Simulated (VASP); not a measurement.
# PtRh3 (I4/mmm) in VASP: a series of runs

Runs on PtRh3. Level: LDA. Tasks: single point.

Everything below comes from runs of VASP 6.6.1. Logs are shortened: lines on timing, memory, paths and dates and some standing lists are left out, and cuts for length are marked.

## (1) The cell of the first run

The structure is tetragonal, space group I4/mmm (No. 139). The conventional cell has a = 3.869 Å, b = 3.869 Å, c = 7.750 Å, α = 90.00°, β = 90.00°, γ = 90.00°. Rh (site symmetry -4m2) has 8 Rh at 2.74 Å and 4 Pt at 2.74 Å within 3.6 Å. Rh (site symmetry 4/mmm) has 4 Pt at 2.74 Å and 8 Rh at 2.74 Å within 3.6 Å. Pt (site symmetry 4/mmm) has 12 Rh at 2.74 Å within 3.6 Å.

## (2) Single point, LDA (strained)

Input file INCAR:

```
PREC     = Accurate       # precision mode
ENCUT    = 520            # plane-wave cutoff, eV
EDIFF    = 1E-6           # SCF threshold, eV
ISMEAR   = 0              # smearing method
SIGMA    = 0.1            # smearing width, eV
LREAL    = False          # projectors in reciprocal space
LASPH    = True           # aspherical terms in the spheres
NELM     = 100            # most SCF steps
ALGO     = Normal         # electronic algorithm
ISIF     = 2              # what is computed and relaxed
LWAVE    = False          # write WAVECAR
LCHARG   = True           # write CHGCAR
LELF     = True           # ELF
LVHAR    = True         
NBANDS   = 36             # bands
```

Input file KPOINTS:

```
regular mesh
0
Gamma
  16 16 16
```

Input file POSCAR:

```
PtRh3
1.0
   -1.9343579329      1.9343579329      3.8750927641
    1.9343579329     -1.9343579329      3.8750927641
    1.9343579329      1.9343579329     -3.8750927641
Rh Pt
3 1
Direct
    0.7500000000      0.2500000000      0.5000000000
    0.2500000000      0.7500000000      0.5000000000
    0.5000000000      0.5000000000      0.0000000000
    0.0000000000      0.0000000000      0.0000000000
```

Potentials or basis: VASP PAW LDA potentials, release 64 (Rh_pv, Pt).

Command:

```
> cat potpaw_LDA.64/Rh_pv/POTCAR potpaw_LDA.64/Pt/POTCAR > POTCAR
> mpirun -np 1 vasp_std > vasp.out
```

OUTCAR:

```text
PREC = Accurate
   ENCUT = 520
   EDIFF = 1E-6
   ISMEAR = 0
   LREAL = False
   LASPH = True
   NELM = 100
   ISIF = 2

 ion  position               nearest neighbor table
   1  0.750  0.250  0.500-   2 2.74   2 2.74   2 2.74   2 2.74   4 2.74   3 2.74   4 2.74   4 2.74
                             3 2.74   3 2.74   4 2.74   3 2.74
   2  0.250  0.750  0.500-   1 2.74   1 2.74   1 2.74   1 2.74   4 2.74   3 2.74   4 2.74   3 2.74
                             4 2.74   4 2.74   3 2.74   3 2.74
   3  0.500  0.500  0.000-   4 2.74   4 2.74   4 2.74   4 2.74   2 2.74   1 2.74   2 2.74   1 2.74
                             2 2.74   2 2.74   1 2.74   1 2.74
   4  0.000  0.000  0.000-   3 2.74   3 2.74   3 2.74   3 2.74   2 2.74   1 2.74   2 2.74   2 2.74
                             1 2.74   1 2.74   2 2.74   1 2.74

  LATTYP: Found a body centered tetragonal cell.
 ALAT       =     3.8687158658
 C/A-ratio  =     2.0032966486

  Lattice vectors:

 A1 = (  -1.9343579329,   1.9343579329,   3.8750927641)
 A2 = (   1.9343579329,  -1.9343579329,   3.8750927641)
 A3 = (   1.9343579329,   1.9343579329,  -3.8750927641)

Analysis of symmetry for initial positions (statically):
=====================================================================
 Subroutine PRICEL returns:
 Original cell was already a primitive cell.

 Routine SETGRP: Setting up the symmetry group for a
 body centered tetragonal supercell.

 Subroutine GETGRP returns: Found 16 space group operations
 (whereof 16 operations were pure point group operations)
 out of a pool of 16 trial point group operations.

The static configuration has the point symmetry D_4h.

Analysis of symmetry for dynamics (positions and initial velocities):
=====================================================================
 Subroutine PRICEL returns:
 Original cell was already a primitive cell.

 Routine SETGRP: Setting up the symmetry group for a
 body centered tetragonal supercell.

 Subroutine GETGRP returns: Found 16 space group operations
 (whereof 16 operations were pure point group operations)
 out of a pool of 16 trial point group operations.

The dynamic configuration has the point symmetry D_4h.

 Subroutine INISYM returns: Found 16 space group operations
 (whereof 16 operations are pure point group operations),
 and found     1 'primitive' translations

----------------------------------------------------------------------------------------

                                     Primitive cell

  volume of cell :      57.9984
[... 88 lines left out ...]
   LNONCOLLINEAR =      F non collinear calculations
   LSORBIT =      F    spin-orbit coupling
   LASPH  =      T    aspherical Exc in radial PAW
   ENCUT  =  520.0 eV  38.22 Ry    6.18 a.u.   8.82  8.82  8.82*2*pi/ulx,y,z
   NELM   =    100;   NELMIN=  2; NELMDL= -5     # of ELM steps
   EDIFF  = 0.1E-05   stopping-criterion for ELM
   LREAL  =      F    real-space projection
   EDIFFG = 0.1E-04   stopping-criterion for IOM
   NSW    =      0    number of steps for IOM
   IBRION =     -1    ionic relax: 0-MD 1-quasi-New 2-CG
   NFREE  =      0    steps in history (QN), initial steepest desc. (CG)
   ISIF   =      2    stress and relaxation
   ISYM   =      2    0-nonsym 1-usesym 2-fastsym
   POTIM  = 0.5000    time-step for ionic-motion
   TEBEG  =    0.0;   TEEND  =   0.0 temperature during run
   PSTRESS=    0.0 pullay stress
   NELECT =      55.0000    total number of electrons
   NUPDOWN=      -1.0000    fix difference up-down
   EMIN   =  10.00;   EMAX   =-10.00  energy-range for DOS
   EFERMI =   0.00;   METHOD = LEGACY
   ISMEAR =     0;   SIGMA  =   0.10  broadening in eV -4-tet -1-fermi 0-gaus
   EFERMI_NEDOS =   21; number of points for ismear=-14 and -15
   IALGO  =     38    algorithm
   IMIX   =      4    mixing-type and parameters
     AMIX     =   0.40;   BMIX     =  1.00
     AMIX_MAG =   1.60;   BMIX_MAG =  1.00
  volume/ion in A,a.u.               =      14.50        97.85
  Fermi-wavevector in a.u.,A,eV,Ry     =   1.608387  3.039410 35.197017  2.586908
  Thomas-Fermi vector in A             =   2.704264
   LORBIT       =      0    0 simple, 1 ext, 2 COOP (PROOUT), +10 PAW based schemes
   GGA     = CA    functional components
   LHFCALC =     F    Hartree Fock is set to
   AEXX    =    0.0000 exact exchange contribution
   IVDW    =     0    specifies the selected vdW correction
   LEPSILON=     F    determine dielectric tensor
   LRPA    =     F    only Hartree local field effects (RPA)
 non-spin polarized calculation
 Gauss-broadening in eV      SIGMA  =   0.10
  energy-cutoff  :      520.00
  volume of cell :       58.00
 maximum number of plane-waves:      1582
   NGX = 17   NGY = 17   NGZ = 17

 number of electron      55.0000004 magnetization

 Free energy of the ion-electron system (eV)
  ---------------------------------------------------
  ext. energy  EPLUGINS =         0.00000000
  ---------------------------------------------------
  free energy    TOTEN  =       -33.45501863 eV

  energy without entropy =      -33.42443960  energy(sigma->0) =      -33.43972911

 E-fermi :  11.0621     XC(G=0): -13.9939

 val. band max:       11.0603194542   @ k =  -0.4375   0.5000   0.1250
 cond. band min:      11.0635429209   @ k =  -0.2500   0.4375   0.1250
 fundamental gap:      0.0032234667
 Fermi energy:        11.0621217003

 k-point     1 :       0.0000    0.0000    0.0000
  band No.  band energies     occupation
      1     -35.5266      2.00000
      2     -35.4124      2.00000
      3     -35.4124      2.00000
      4     -35.3697      2.00000
      5     -35.3697      2.00000
      6     -35.2460      2.00000
[... 925 lines left out ...]
     35      19.8579      0.00000
     36      20.9865      0.00000

 [... further k-points ...]
[... 5 lines left out ...]
  --------------------------------------------------------------------------------------
  -------------------------------------------------------------------------------------
  Total       -5.9847505     -5.9847505     -6.0153165      0.0000000      0.0000000     -0.0000000
  in kB     -165.3258850   -165.3258850   -166.1702562      0.0000000      0.0000000     -0.0000000
  external PRESSURE =    -165.6073420 kB  Pullay stress =       0.0000000 kB

 VOLUME and BASIS-vectors are now :
 -----------------------------------------------------------------------------
  energy-cutoff  :      520.00
  volume of cell :       58.00
      direct lattice vectors                 reciprocal lattice vectors
    -1.934357933  1.934357933  3.875092764     0.000000000  0.258483702  0.129029169
     1.934357933 -1.934357933  3.875092764     0.258483702  0.000000000  0.129029169
     1.934357933  1.934357933 -3.875092764     0.258483702  0.258483702  0.000000000

 POSITION                                       TOTAL-FORCE (eV/Angst)
 -----------------------------------------------------------------------------------
      0.00000      1.93436      1.93755        -0.000000      0.000000     -0.000000
      1.93436      0.00000      1.93755         0.000000     -0.000000     -0.000000
      0.00000      0.00000      3.87509        -0.000000     -0.000000      0.000000
      0.00000      0.00000      0.00000        -0.000000     -0.000000      0.000000
 -----------------------------------------------------------------------------------
    total drift:                               -0.000000      0.000000      0.000000

  FREE ENERGIE OF THE ION-ELECTRON SYSTEM (eV)
  ---------------------------------------------------
  free  energy   TOTEN  =       -33.4550186346 eV

  energy  without entropy=      -33.4244395954  energy(sigma->0) =      -33.43972911
```

OSZICAR:

```text
N       E                     dE             d eps       ncg     rms          rms(c)
DAV:   1     0.637317189633E+03    0.63732E+03   -0.32685E+04 26016   0.168E+03
DAV:   2    -0.147292834887E+02   -0.65205E+03   -0.63517E+03 26592   0.514E+02
DAV:   3    -0.355537616064E+02   -0.20824E+02   -0.20371E+02 27324   0.984E+01
DAV:   4    -0.357643610918E+02   -0.21060E+00   -0.21035E+00 27204   0.997E+00
DAV:   5    -0.357675643726E+02   -0.32033E-02   -0.32032E-02 27032   0.127E+00    0.205E+01
DAV:   6    -0.336988499446E+02    0.20687E+01   -0.73788E+00 26560   0.182E+01    0.928E+00
DAV:   7    -0.339061574614E+02   -0.20731E+00   -0.31900E+00 26076   0.138E+01    0.685E+00
DAV:   8    -0.335023978085E+02    0.40376E+00   -0.27769E+00 25892   0.109E+01    0.351E+00
DAV:   9    -0.334857131273E+02    0.16685E-01   -0.33662E-01 26764   0.559E+00    0.243E+00
DAV:  10    -0.334553407019E+02    0.30372E-01   -0.66177E-02 26420   0.290E+00    0.275E-01
DAV:  11    -0.334550112207E+02    0.32948E-03   -0.30790E-03 26760   0.461E-01    0.806E-02
DAV:  12    -0.334550209283E+02   -0.97076E-05   -0.10482E-04 27728   0.870E-02    0.203E-02
DAV:  13    -0.334550187060E+02    0.22223E-05   -0.19321E-05 26768   0.391E-02    0.578E-03
DAV:  14    -0.334550186346E+02    0.71389E-07   -0.42953E-07 14528   0.641E-03
   1 F= -.33455019E+02 E0= -.33439729E+02  d E =-.305790E-01
```

Run time: 5.9 min. Hardware: 1 thread of Intel Xeon 6975P-C (Granite Rapids), shared host; peak memory 0.63 GiB.

What came out:

```
Free energy            : -33.4550 eV
Pressure               : -16.6 GPa
Band gap on the k mesh : zero (an odd number of electrons rules out a gap without spin polarisation)
```

Caveat: the cell differs from its parent crystal (strained); the cell stands under tension; spin-orbit coupling is left out, which moves the levels of the heavy elements.

## (3) Single point, LDA (strained)

Input file INCAR:

```
ALGO     = Normal         # electronic algorithm
EDIFF    = 1E-6           # SCF threshold, eV
ENCUT    = 520            # plane-wave cutoff, eV
ISIF     = 2              # what is computed and relaxed
ISMEAR   = 0              # smearing method
LASPH    = True           # aspherical terms in the spheres
LCHARG   = True           # write CHGCAR
LELF     = True           # ELF
LREAL    = False          # projectors in reciprocal space
LVHAR    = True         
LWAVE    = False          # write WAVECAR
NBANDS   = 36             # bands
NELM     = 100            # most SCF steps
PREC     = Accurate       # precision mode
SIGMA    = 0.1            # smearing width, eV
```

Input file KPOINTS:

```
k-points
0
Gamma
  16 16 16
```

Input file POSCAR:

```
PtRh3
1.0
   -1.8511624250      1.8511624250      3.7084274818
    1.8511624250     -1.8511624250      3.7084274818
    1.8511624250      1.8511624250     -3.7084274818
Rh Pt
3 1
Direct
    0.7500000000      0.2500000000      0.5000000000
    0.2500000000      0.7500000000      0.5000000000
    0.5000000000      0.5000000000      0.0000000000
    0.0000000000      0.0000000000      0.0000000000
```

Potentials or basis: VASP PAW LDA potentials, release 64 (Rh_pv, Pt).

Command:

```
> cat potpaw_LDA.64/Rh_pv/POTCAR potpaw_LDA.64/Pt/POTCAR > POTCAR
> mpirun -np 1 vasp_std > vasp.out
```

It took 6.3 min on 1 thread of Intel Xeon 6975P-C (Granite Rapids), shared host; peak memory 0.57 GiB.

Results (log left out):

```yaml
Free_energy: -33.3583 eV
Pressure: 26.4 GPa
Band_gap_on_the_k_mesh: zero (an odd number of electrons rules out a gap without spin polarisation)
```

Stress tensor (GPa, compression positive):
```
26.47  0.00  0.00
 0.00 26.47  0.00
 0.00  0.00 26.23
```

Levels at points of the mesh, in eV from the Fermi level:
| k point | band 24 | band 25 | band 26 | band 27 | band 28 | band 29 | band 30 | band 31 |
| --- | --- | --- | --- | --- | --- | --- | --- | --- |
| (0.00, 0.00, 0.00) | -1.37 | -1.28 | 0.50 | 0.91 | 1.01 | 1.01 | 1.13 | 2.80 |
| (0.50, 0.00, 0.00) | -1.82 | -1.68 | -1.63 | -1.57 | -0.18 | 0.01 | 0.54 | 0.76 |
| (0.50, 0.50, 0.00) | -1.73 | -1.36 | 0.01 | 0.27 | 0.44 | 0.50 | 0.52 | 0.59 |
| (0.50, 0.50, 0.50) | -0.69 | -0.32 | 0.44 | 0.55 | 0.91 | 1.00 | 1.00 | 1.12 |

Caveat: the cell differs from its parent crystal (strained); the cell stands under pressure; spin-orbit coupling is left out, which moves the levels of the heavy elements.
